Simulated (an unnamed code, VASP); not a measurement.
# CuCl (Nantokite): VASP beside the unnamed code

One calculation is typed for both programs; each brings its own data sets. How far apart do they land? The cell is taken from a series of runs on this material, whose earlier steps may have relaxed, scaled, displaced or heated it; both programs get it as it stands.

Main program and level: unnamed code; plane waves, with VASP 6.6.1 beside it; PBE.

## Step 1: The structure

It takes space group F-43m (No. 216, cubic). Conventional cell: a = 5.406 Å, b = 5.406 Å, c = 5.406 Å, α = 90.00°, β = 90.00°, γ = 90.00°. Nearest to Cu lie 4 Cl at 2.34 Å. Nearest to Cl lie 4 Cu at 2.34 Å. Farther neighbours and most contacts between anions are not listed.

## Step 2: unnamed code: zone-centre phonons, PBE

The unnamed code runs on its default PAW (the set named soft_2) files.

Second derivatives magnify differences that forces hide, and they need a tight electronic threshold.

input.yaml

```yaml
crystal:
  lattice:
    - [0.0, 2.70285, 2.70285]
    - [2.70285, 0.0, 2.70285]
    - [2.70285, 2.70285, 0.0]
  atoms:
    - { symbol: Cu, position: [0.0, 0.0, 0.0] }
    - { symbol: Cl, position: [0.25, 0.25, 0.25] }
kpoints:
  mp_grid: { grid: [12, 12, 12] }
hamiltonian:
  xc: pbe
scf:
  occupations: { method: fixed }
output:
  eigenvalues: true
phonons:
  method: dfpt
  dielectric: true
  rigid_motions: translations
```

Run with:

```bash
$ dft run input.yaml --threads 4 --pin off --max-ram 7168MiB --backend cpu --events-out ev --progress --plain --runs-dir out
```

Numbers of over 12 decimals in the logs are rounded to 6 here.

What it wrote:

```text
Engine: dft, aarch64-unknown-linux-gnu
Pseudopotentials: kind: paw
Pseudopotential: Cu, paw, valence charge 19, recommended cutoff 420 eV (normal), Cu.paw
Pseudopotential: Cl, paw, valence charge 7, recommended cutoff 420 eV (normal), Cl.paw
Functional definition: PBE
  parameter kappa = 0.804
  parameter beta = 0.066725
  exchange = pbe_x(kappa = kappa, mu = beta*pi^2/3)
  correlation = pbe_c(beta = beta)
Crystal: 2 atoms, lattice volume = 39.491 Å³
Basis set: ecut = 420 eV, 749 PW (Γ), exchange–correlation on 54×54×54 points (8 copies of the dense FFT grid, shifted against one another)
Bands: 17, of which v1, the nominal top of the filled ones, is band 13 counted from 1 (12 counted from 0)
Symmetry: 24 space group operations
k-points: 280 of 1728 (irreducible under 4 space group operations, time reversal used)
Non-local potential: Cu, projectors of the file, l = 0: 3, l = 1: 2, l = 2: 3, l = 3: 1
Non-local potential: Cl, projectors of the file, l = 0: 2, l = 1: 2, l = 2: 2
PAW form: soft (Blöchl's): semilocal exchange-correlation on the pseudo side does not see the compensation charge
PAW one-centre angular grid: Cu, 590 points (default); XC on 64 Gauss nodes
PAW one-centre angular grid: Cl, 110 points (default); XC on 64 Gauss nodes
Initial density: superposition of atomic densities (neutral atoms: chi_scale 0, normalization atom), corrected by the library's trained network
Initial wavefunctions: pseudopotential atomic-orbital guess
Functional: x = pbe(κ = 0.804, μ = 0.219515), c = pbe(β = 0.066725)
SCF iter   1: F=—  HF=-7705.429939 eV  |F-HF|=—  |Δ(HF+E_count)|=         —  Δρ=4.40e-4  dr2=3.61e-5  ethr=1.77e-3  ⟨swp⟩=5.1  Hψ=21135  notcnv=0  defer=551
preconditioner: auto → none  [insulator: Δε(μ)=0.541 eV  Ē_g=10.424 eV  n_scr=14 (ndim 8)  ℏωp=25.1 eV  f_vac=0.145  ε∞_Penn≈6.8]
SCF iter   2: F=—  HF=-7705.430188 eV  |F-HF|=—  |Δ(HF+E_count)|=   2.49e-4  Δρ=3.71e-4  dr2=2.92e-5  ethr=1.39e-7  ⟨swp⟩=3.0  Hψ=12505  notcnv=0  defer=558
SCF iter   3: F=—  HF=-7705.430232 eV  |F-HF|=—  |Δ(HF+E_count)|=   4.37e-5  Δρ=4.15e-4  dr2=3.84e-5  ethr=1.12e-7  ⟨swp⟩=2.0  Hψ=8629  notcnv=0  defer=551
SCF iter   4: F=—  HF=-7705.430232 eV  |F-HF|=—  |Δ(HF+E_count)|=   5.99e-7  Δρ=1.80e-4  dr2=1.22e-5  ethr=1.12e-7  ⟨swp⟩=2.0  Hψ=7050  notcnv=0  defer=203
SCF iter   5: F=—  HF=-7705.430228 eV  |F-HF|=—  |Δ(HF+E_count)|=   4.48e-6  Δρ=7.18e-5  dr2=1.15e-6  ethr=4.68e-8  ⟨swp⟩=2.0  Hψ=6272  notcnv=0
SCF iter   6: F=—  HF=-7705.430230 eV  |F-HF|=—  |Δ(HF+E_count)|=   2.09e-6  Δρ=4.34e-5  dr2=3.99e-7  ethr=4.42e-9  ⟨swp⟩=1.0  Hψ=4760  notcnv=0
SCF iter   7: F=—  HF=-7705.430230 eV  |F-HF|=—  |Δ(HF+E_count)|=   7.22e-8  Δρ=8.84e-6  dr2=1.58e-8  ethr=1.53e-9  ⟨swp⟩=2.9  Hψ=7468  notcnv=0
SCF iter   8: F=—  HF=-7705.430230 eV  |F-HF|=—  |Δ(HF+E_count)|=   2.59e-9  Δρ=2.59e-6  dr2=1.35e-9  ethr=6.07e-11  ⟨swp⟩=2.8  Hψ=7100  notcnv=0
SCF iter   9: F=-7705.430230 eV  HF=-7705.430230 eV  |F-HF|=2.73e-11  |Δ(HF+E_count)|=  2.53e-10  Δρ=4.10e-7  dr2=3.46e-11  ethr=1.00e-12  ⟨swp⟩=6.0  Hψ=28559  notcnv=0
SCF 1 converged in 9 iterations: F = -7705.430230 eV  dr2 = 3.46e-11
  greatest PAW one-centre occupation: 1.000 electrons in one spin orbital (limit 2), on the Cu atom at site 0 (counted from 0), in its partial waves of l = 0
NSCF: frozen V_eff on 1 k-points
DFPT response loops at Γ: preconditioner auto → none (the input reference at scf.mixing.eps_inf says where Resta's filter doesn't serve); β = 0.50; Broyden in place of MSR1
── the response to a field inside a basis, on 12×12×12 k-points: an SCF that follows is theirs, and a resumed run solves both again ──
Bands: 14, of which v1, the nominal top of the filled ones, is band 13 counted from 1 (12 counted from 0)
k-points: 182 of 1728 (irreducible under 6 space group operations, time reversal used)
Initial density: handed on by an earlier stage of this run
Initial wavefunctions: pseudopotential atomic-orbital guess (no wavefunctions were taken with the density)
Eigensolver: Dense (182 Hₖ)
SCF iter   1: F=—  HF=-7705.430063 eV  |F-HF|=—  |Δ(HF+E_count)|=         —  Δρ=2.46e-4  dr2=6.20e-6  ethr=1.00e-1
preconditioner: auto → none  [insulator: Δε(μ)=0.662 eV  Ē_g=7.917 eV  n_scr=14 (ndim 8)  ℏωp=25.1 eV  f_vac=0.145  ε∞_Penn≈11.0]
SCF iter   2: F=—  HF=-7705.430069 eV  |F-HF|=—  |Δ(HF+E_count)|=   5.70e-6  Δρ=3.82e-4  dr2=3.25e-5  ethr=2.39e-8
SCF iter   3: F=—  HF=-7705.430080 eV  |F-HF|=—  |Δ(HF+E_count)|=   1.11e-5  Δρ=4.11e-4  dr2=4.22e-5  ethr=2.39e-8
SCF iter   4: F=-7705.430067 eV  HF=-7705.430067 eV  |F-HF|=2.15e-8  |Δ(HF+E_count)|=   1.24e-5  Δρ=2.07e-5  dr2=6.21e-8  ethr=2.39e-8
SCF 1 converged in 4 iterations: F = -7705.430067 eV  dr2 = 6.21e-8
DFPT response loops at Γ: mixed as the last ones told, above
SCF converged after 9 iterations
Free energy (F): -7705.430230 eV
Harris-Foulkes:  -7705.430230 eV  (|F-HF|=2.73e-11)
Internal energy: -7705.430230 eV  (E = F + TS)
E sigma→0 (E₀):  -7705.430230 eV
Fermi energy:    7.414533 eV
--- Per-component energies (eV) ---
  E_band       = -517.827348
  E_kinetic    = 462.034679
  E_local      = -5864.053784  (includes V_loc(G=0)·N_el)
  E_nonlocal   = 436.619966
  E_hartree    = 2579.693265
  E_xc         = -193.968534
  E_vxc        = -234.022530  (∫ρ·V_xc dr)
  E_paw        = -2337.956354  (= ΣΔE_a)
  E_vpaw       = -477.792054  (= ΣTr[D̂ρ^β])
  E_aug_tail   = 0.000370  (compensation charges beyond the density's cutoff)
  E_ewald      = -2787.799838
  E_smearing   = -0.000000  (= −TS)
  E_closure    = 0.000000  (closes the sum)
  Σ components = -7705.430230   (vs F -7705.430230, Δ=0.00e0)
--- Band table (eV; the first three rows and the last of 280) ---
  k-point 0: bands = [... 9 lower, 5.9179, 7.4145, 7.4145, 7.4145, 7.9597, 14.0631, 14.0631, 14.0631]
  k-point 1: bands = [... 9 lower, 5.9132, 7.1994, 7.3812, 7.3812, 8.3136, 13.8933, 14.1581, 14.1581]
  k-point 2: bands = [... 9 lower, 5.9058, 6.8842, 7.2889, 7.2889, 8.9635, 13.5755, 14.3808, 14.3808]
  k-point 279: bands = [... 9 lower, 5.8258, 6.0933, 6.2924, 6.6249, 12.4559, 12.6227, 14.8113, 15.1889]
--- Phonons (Γ-DFPT): 2 representative perturbations + reference, on 280 of 1728 k-points (Σ response iterations 6) ---
  k mesh reduced under 4 symmetry operations, with k and −k counted as one. Each operation leaves every solved perturbation unchanged. A smaller set is not considered because the run solves the response to a homogeneous field
  ASR residual: 1.928e-4 → 0.000e0 eV/Å²; symmetrization residual: 1.413e-6 eV/Å²
  ASR residual per site (eV/Å²): 1.93e-4 6.56e-5
  Γ frequencies (cm⁻¹): 0.00 0.00 0.00 137.55 137.55 137.55
  ε∞ (high-frequency dielectric tensor):
        5.260216     0.000000    -0.000000
        0.000000     5.260216     0.000000
       -0.000000     0.000000     5.260216
  ε⁰ (static dielectric tensor: ions relaxed, cell fixed):
        8.915722     0.000000    -0.000000
        0.000000     8.915722     0.000000
       -0.000000     0.000000     8.915722
  ε⁰ − ε∞ (ionic part):
        3.655506     0.000000    -0.000000
        0.000000     3.655506     0.000000
       -0.000000     0.000000     3.655506
  softest optical mode at Γ: 137.55 cm⁻¹; the repairs (sum rule, projections) moved no ω² at Γ by more than (0.94 cm⁻¹)²
  Born effective charges Z* (e; rows j = field, columns β = displacement):
    site 0:
         1.12390    0.00000   -0.00000
         0.00000    1.12390    0.00000
         0.00000    0.00000    1.12390
    site 1:
        -1.12390   -0.00000    0.00000
        -0.00000   -1.12390   -0.00000
        -0.00000   -0.00000   -1.12390
  Z* charge neutrality: 6.135e-5 e pre-enforcement
  solved inside a basis spanned on kpoints, on 12×12×12 k-points, its susceptibility summed on 16×16×16: ε∞ is read to err by 1.4e-2, Z* by 1.9e-2 e (field_mesh: kpoints solves on kpoints); Z* is corrected for what the basis lacks
  optical modes at Γ without the LO–TO term, one row a degenerate level:
      ω (cm⁻¹)  modes    IR ((D/Å)²/amu)
        137.55      3             3.8419
  optical modes at Γ + LO–TO along q̂ = [1.0000, 0.0000, 0.0000]:
      ω (cm⁻¹)  modes    IR ((D/Å)²/amu)
        137.55      2             2.5613
        179.08      1             1.2806
  optical modes at Γ + LO–TO along q̂ = [0.0000, 1.0000, 0.0000]:
      ω (cm⁻¹)  modes    IR ((D/Å)²/amu)
        137.55      2             2.5613
        179.08      1             1.2806
  optical modes at Γ + LO–TO along q̂ = [0.0000, 0.0000, 1.0000]:
      ω (cm⁻¹)  modes    IR ((D/Å)²/amu)
        137.55      2             2.5613
        179.08      1             1.2806
```

Elapsed: 41 s, on 4 threads of Arm Neoverse V1, shared host; peak memory 0.94 GiB.

(Part 1 of 3 ends here.)

[Lines on the potential files, build, host, timing and source positions are cut from VASP's logs without a mark.]

[Logs are printed without paths, hosts, clocks, repeated set-up lines and the standing remarks that a program may print on its own settings, such as how far it seeks lower states.]

[Hosts, paths, dates, database ids (printed as entryN), source tags and the programs' standing remarks are cut or masked in the printed files.]

[VASP runs that did not converge can be left out without a line of their own.]
